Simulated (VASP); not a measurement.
# Mg2Rh (I4/mmm) in VASP: electric field gradients with r2SCAN

Aim: the electric field gradients of Mg2Rh with r2SCAN.

Everything below comes from runs of VASP 6.6.1. Logs are shortened: lines on timing, memory, paths and dates and some standing lists are left out, and cuts for length are marked.

## Step 1: The cell of the first run

Symmetry: I4/mmm, No. 139, tetragonal system. Conventional cell: a = 3.172 Å, b = 3.172 Å, c = 10.109 Å, α = 90.00°, β = 90.00°, γ = 90.00°. Within 3.7 Å of Mg (site symmetry 4mm) lie 5 Rh at 2.67 to 3.61 Å and 9 Mg at 2.89 to 3.17 Å. Rh (site symmetry 4/mmm) has 10 Mg at 2.67 to 3.61 Å and 4 Rh at 3.17 Å within 3.7 Å.

## Step 2: Electric field gradients, r2SCAN

Input file POSCAR:

```
Mg2Rh
1.0
   -1.5859504672      1.5859504672      5.0542939461
    1.5859504672     -1.5859504672      5.0542939461
    1.5859504672      1.5859504672     -5.0542939461
Mg Rh
2 1
Direct
    0.6428177000      0.6428177000      0.0000000000
    0.3571823000      0.3571823000      0.0000000000
    0.0000000000      0.0000000000      0.0000000000
```

Input file INCAR.step1:

```
SYSTEM = Mg2Rh
ALGO = Normal ; EDIFF = 1E-4
ENCUT = 520 ; GGA = PE
ISMEAR = -1 ; LASPH = .True.
LCHARG = .False. ; LREAL = .False.
LWAVE = .True. ; NBANDS = 16
NELM = 80 ; PREC = Accurate
SIGMA = 0.05
```

Input file INCAR.step2:

```
SYSTEM = Mg2Rh
ALGO = Normal ; EDIFF = 1E-8
ENCUT = 520 ; ISIF = 2
ISMEAR = -1 ; ISTART = 1
LASPH = .True. ; LCHARG = .False.
LEFG = .True. ; LMIXTAU = .True.
LREAL = .False. ; LWAVE = .False.
METAGGA = R2SCAN ; NBANDS = 16
NELM = 80 ; PREC = Accurate
SIGMA = 0.05
```

Input file KPOINTS:

```
k-points
0
Gamma
  13 13 13
  0 0 0
```

Potentials or basis: VASP PAW PBE potentials, release 64 (Mg, Rh_pv).

The run is started by

```bash
$ cat potpaw_PBE.64/Mg/POTCAR potpaw_PBE.64/Rh_pv/POTCAR > POTCAR
$ cp INCAR.step1 INCAR
$ mpirun -np 1 vasp_std > vasp.out
$ cp INCAR.step2 INCAR
$ mpirun -np 1 vasp_std > vasp.out
```

OUTCAR:

```text
SYSTEM = Mg2Rh
   EDIFF = 1E-8
   ENCUT = 520
   ISIF = 2
   ISMEAR = -1
   ISTART = 1
   LASPH = .True.
   LREAL = .False.
   METAGGA = R2SCAN
   NELM = 80
   PREC = Accurate

 ion  position               nearest neighbor table
   1  0.643  0.643  0.000-   3 2.67   3 2.67   3 2.67   3 2.67   2 2.89   2 3.12   2 3.12   2 3.12
                             2 3.12
   2  0.357  0.357  0.000-   3 2.67   3 2.67   3 2.67   3 2.67   1 2.89   1 3.12   1 3.12   1 3.12
                             1 3.12
   3  0.000  0.000  0.000-   1 2.67   1 2.67   1 2.67   2 2.67   1 2.67   2 2.67   2 2.67   2 2.67

  LATTYP: Found a body centered tetragonal cell.
 ALAT       =     3.1719009344
 C/A-ratio  =     3.1869179086

  Lattice vectors:

 A1 = (  -1.5859504672,   1.5859504672,   5.0542939461)
 A2 = (   1.5859504672,  -1.5859504672,   5.0542939461)
 A3 = (   1.5859504672,   1.5859504672,  -5.0542939461)

Analysis of symmetry for initial positions (statically):
=====================================================================
 Subroutine PRICEL returns:
 Original cell was already a primitive cell.

 Routine SETGRP: Setting up the symmetry group for a
 body centered tetragonal supercell.

 Subroutine GETGRP returns: Found 16 space group operations
 (whereof 16 operations were pure point group operations)
 out of a pool of 16 trial point group operations.

The static configuration has the point symmetry D_4h.

Analysis of symmetry for dynamics (positions and initial velocities):
=====================================================================
 Subroutine PRICEL returns:
 Original cell was already a primitive cell.

 Routine SETGRP: Setting up the symmetry group for a
 body centered tetragonal supercell.

 Subroutine GETGRP returns: Found 16 space group operations
 (whereof 16 operations were pure point group operations)
 out of a pool of 16 trial point group operations.

The dynamic configuration has the point symmetry D_4h.

 Subroutine INISYM returns: Found 16 space group operations
 (whereof 16 operations are pure point group operations),
 and found     1 'primitive' translations

----------------------------------------------------------------------------------------

                                     Primitive cell

  volume of cell :      50.8510

  direct lattice vectors                    reciprocal lattice vectors
    -1.585950467  1.585950467  5.054293946     0.000000000  0.315268358  0.098925786
     1.585950467 -1.585950467  5.054293946     0.315268358  0.000000000  0.098925786
     1.585950467  1.585950467 -5.054293946     0.315268358  0.315268358  0.000000000

  length of vectors
     5.529589954  5.529589954  5.529589954     0.330424649  0.330424649  0.445856788

  position of ions in fractional coordinates (direct lattice)
     0.642817700  0.642817700  0.000000000
     0.357182300  0.357182300  0.000000000
     0.000000000  0.000000000  0.000000000

  ion indices of the primitive-cell ions
   primitive index   ion index
                 1           1
                 2           2
                 3           3

----------------------------------------------------------------------------------------

 KPOINTS: k-points

Automatic generation of k-mesh.
 Grid dimensions read from file:
 generate k-points for:   13   13   13

 Generating k-lattice:

  Cartesian coordinates                     Fractional coordinates (reciprocal lattice)
     0.000000000  0.024251412  0.007609676     0.076923077  0.000000000 -0.000000000
     0.024251412  0.000000000  0.007609676     0.000000000  0.076923077 -0.000000000
     0.024251412  0.024251412  0.000000000     0.000000000  0.000000000  0.076923077

  Length of vectors
     0.025417281  0.025417281  0.034296676

  Shift w.r.t. Gamma in fractional coordinates (k-lattice)
     0.000000000  0.000000000  0.000000000

 Subroutine IBZKPT returns following result:
 ===========================================

 Found    196 irreducible k-points:

 Following reciprocal coordinates:
            Coordinates               Weight
  0.000000  0.000000  0.000000      1.000000
  0.076923  0.000000  0.000000      8.000000
  0.153846  0.000000  0.000000      8.000000
  0.230769  0.000000  0.000000      8.000000
  0.307692  0.000000  0.000000      8.000000
  0.384615  0.000000  0.000000      8.000000
[... 16 lines left out ...]
  0.384615  0.153846  0.000000     16.000000
  0.461538  0.153846  0.000000     16.000000
 [... further k-points ...]
   k-points           NKPTS =    196   k-points in BZ     NKDIM =    196   number of bands    NBANDS=     16
   number of dos      NEDOS =    301   number of ions     NIONS =      3
   total plane-waves  NPLWV =  74088
   dimension x,y,z NGX =    42 NGY =   42 NGZ =   42
   dimension x,y,z NGXF=    84 NGYF=   84 NGZF=   84
   ions per type =               2   1
   NGX,Y,Z   is equivalent  to a cutoff of  12.63, 12.63, 12.63 a.u.
   NGXF,Y,Z  is equivalent  to a cutoff of  25.25, 25.25, 25.25 a.u.
 SYSTEM =  Mg2Rh
   PREC   = accura    normal or accurate (medium, high low for compatibility)
   ISTART =      1    job   : 0-new  1-cont  2-samecut
   ICHARG =      0    charge: 1-file 2-atom 10-const
   ISPIN  =      1    spin polarized calculation?
   LNONCOLLINEAR =      F non collinear calculations
   LSORBIT =      F    spin-orbit coupling
   LASPH  =      T    aspherical Exc in radial PAW
   ENCUT  =  520.0 eV  38.22 Ry    6.18 a.u.  10.28 10.28 10.28*2*pi/ulx,y,z
   NELM   =     80;   NELMIN=  2; NELMDL=  0     # of ELM steps
   EDIFF  = 0.1E-07   stopping-criterion for ELM
   LREAL  =      F    real-space projection
   EDIFFG = 0.1E-06   stopping-criterion for IOM
   NSW    =      0    number of steps for IOM
   IBRION =     -1    ionic relax: 0-MD 1-quasi-New 2-CG
   NFREE  =      0    steps in history (QN), initial steepest desc. (CG)
   ISIF   =      2    stress and relaxation
   ISYM   =      2    0-nonsym 1-usesym 2-fastsym
   POTIM  = 0.5000    time-step for ionic-motion
   TEBEG  =    0.0;   TEEND  =   0.0 temperature during run
   PSTRESS=    0.0 pullay stress
   NELECT =      19.0000    total number of electrons
   NUPDOWN=      -1.0000    fix difference up-down
   EMIN   =  10.00;   EMAX   =-10.00  energy-range for DOS
   EFERMI =   0.00;   METHOD = LEGACY
   ISMEAR =    -1;   SIGMA  =   0.05  broadening in eV -4-tet -1-fermi 0-gaus
   EFERMI_NEDOS =   21; number of points for ismear=-14 and -15
   IALGO  =     38    algorithm
   IMIX   =      4    mixing-type and parameters
     AMIX     =   0.40;   BMIX     =  1.00
     AMIX_MAG =   1.60;   BMIX_MAG =  1.00
  volume/ion in A,a.u.               =      16.95       114.39
  Fermi-wavevector in a.u.,A,eV,Ry     =   1.179124  2.228221 18.916632  1.390333
  Thomas-Fermi vector in A             =   2.315440
   LORBIT       =      0    0 simple, 1 ext, 2 COOP (PROOUT), +10 PAW based schemes
   METAGGA = R2SCAN    functional components
   LHFCALC =     F    Hartree Fock is set to
   AEXX    =    0.0000 exact exchange contribution
   IVDW    =     0    specifies the selected vdW correction
   LEPSILON=     F    determine dielectric tensor
   LRPA    =     F    only Hartree local field effects (RPA)
 non-spin polarized calculation
  energy-cutoff  :      520.00
  volume of cell :       50.85
 maximum number of plane-waves:      1390
 NGX is ok and might be reduce to    42
   NGX = 21   NGY = 21   NGZ = 21

 number of electron      19.0000001 magnetization

 Free energy of the ion-electron system (eV)
  ---------------------------------------------------
  ext. energy  EPLUGINS =         0.00000000
  ---------------------------------------------------
  free energy    TOTEN  =       -33.76077765 eV

  energy without entropy =      -33.75414994  energy(sigma->0) =      -33.75746379

 E-fermi :   5.1457     XC(G=0): -11.2259

 val. band max:        5.1361780940   @ k =   0.3846   0.3077   0.1538
 cond. band min:       5.1740280700   @ k =   0.2308   0.2308   0.2308
 fundamental gap:      0.0378499760
 Fermi energy:         5.1456699853

 k-point     1 :       0.0000    0.0000    0.0000
  band No.  band energies     occupation
      1     -41.7487      2.00000
      2     -41.7487      2.00000
      3     -41.7422      2.00000
      4      -2.3656      2.00000
      5       1.3966      2.00000
      6       2.1882      2.00000
[... 8 lines left out ...]
     15      15.1033      0.00000
     16      15.1033      0.00000
[... 419 lines left out ...]
 k-point    24 :       0.4615    0.1538    0.0000
  band No.  band energies     occupation
      1     -41.8245      2.00000
      2     -41.7591      2.00000
      3     -41.7333      2.00000
      4       1.3007      2.00000
      5       2.0584      2.00000
      6       2.1622      2.00000
[... 8 lines left out ...]
     15      14.8768      0.00000
     16      14.9245      0.00000

 [... further k-points ...]
[... 5 lines left out ...]
  --------------------------------------------------------------------------------------
  -------------------------------------------------------------------------------------
  Total       -0.0187359     -0.0187359     -0.2280279      0.0000000      0.0000000     -0.0000000
  in kB       -0.5903168     -0.5903168     -7.1845394      0.0000000      0.0000000     -0.0000000
  external PRESSURE =      -2.7883910 kB  Pullay stress =       0.0000000 kB

 VOLUME and BASIS-vectors are now :
 -----------------------------------------------------------------------------
  energy-cutoff  :      520.00
  volume of cell :       50.85
      direct lattice vectors                 reciprocal lattice vectors
    -1.585950467  1.585950467  5.054293946     0.000000000  0.315268358  0.098925786
     1.585950467 -1.585950467  5.054293946     0.315268358  0.000000000  0.098925786
     1.585950467  1.585950467 -5.054293946     0.315268358  0.315268358  0.000000000

 POSITION                                       TOTAL-FORCE (eV/Angst)
 -----------------------------------------------------------------------------------
      0.00000      0.00000      6.49798        -0.000000     -0.000000     -0.011203
      0.00000      0.00000      3.61061         0.000000      0.000000      0.011203
      0.00000      0.00000      0.00000         0.000000      0.000000      0.000000
 -----------------------------------------------------------------------------------
    total drift:                                0.000000      0.000000      0.000000

  FREE ENERGIE OF THE ION-ELECTRON SYSTEM (eV)
  ---------------------------------------------------
  free  energy   TOTEN  =       -33.7607776485 eV

  energy  without entropy=      -33.7541499412  energy(sigma->0) =      -33.75746379

 Electric field gradients (V/A^2)
---------------------------------------------------------------------
 ion       V_xx      V_yy      V_zz      V_xy      V_xz      V_yz
---------------------------------------------------------------------
   1      -2.629    -2.629     5.258    -0.000    -0.000    -0.000
   2      -2.629    -2.629     5.258    -0.000    -0.000    -0.000
   3     -24.849   -24.849    49.698    -0.001    -0.001    -0.001
---------------------------------------------------------------------

 Electric field gradients after diagonalization (V/A^2)
 (convention: |V_zz| > |V_xx| > |V_yy|)
----------------------------------------------------------------------
 ion       V_xx      V_yy      V_zz     asymmetry (V_yy - V_xx)/ V_zz
----------------------------------------------------------------------
   1      -2.629    -2.629     5.258       0.000
   2      -2.629    -2.629     5.258       0.000
   3     -24.850   -24.848    49.698       0.000
----------------------------------------------------------------------

           NMR quadrupolar parameters

 Cq : quadrupolar parameter    Cq=e*Q*V_zz/h
 eta: asymmetry parameters     (V_yy - V_xx)/ V_zz
 Q  : nuclear electric quadrupole moment in mb (millibarn)
----------------------------------------------------------------------
 ion       Cq(MHz)       eta       Q (mb)
----------------------------------------------------------------------
   1       0.013       0.000       1.000
   2       0.013       0.000       1.000
   3       0.120       0.000       1.000
----------------------------------------------------------------------
```

It took 37 min on 1 thread of Intel Xeon 8259CL, shared host; peak memory 0.41 GiB.

What came out:

| Item | Value |
| --- | --- |
| Free energy | -33.7608 eV |
| Pressure | -0.3 GPa |
| Largest force | 0.011 eV/Å |
| Band gap on the k mesh | zero (an odd number of electrons rules out a gap without spin polarisation) |
| Largest electric field gradient by atom | Mg +5.3; Rh +49.7 V/Å² |

Forces in eV/Å, atoms in the order of the input:
```
Mg   0.000  0.000 -0.011
Mg   0.000  0.000  0.011
Rh   0.000  0.000  0.000
```

Stress tensor (GPa, compression positive):
```
-0.06  0.00  0.00
 0.00 -0.06  0.00
 0.00  0.00 -0.72
```

Levels at points of the mesh, in eV from the Fermi level:
```tsv
k point	band 7	band 8	band 9	band 10	band 11	band 12	band 13	band 14
(0.00, 0.00, 0.00)	-1.22	-1.22	-0.76	-0.70	1.40	7.74	9.18	9.18
```

Electric field gradients, principal values (V/Å²):
```csv
atom,least,middle,greatest (by size)
1 Mg,-2.629,-2.629,5.258
2 Mg,-2.629,-2.629,5.258
3 Rh,-24.848,-24.850,49.698
```

Caveat: without QUAD_EFG the Cq values of the log hold for a quadrupole moment of 1 mb, not for the nuclei; the PAW data sets were made with another functional, which shifts forces and pressure a little.

The gap in the log of VASP goes by the Fermi energy; the results here count the filled bands.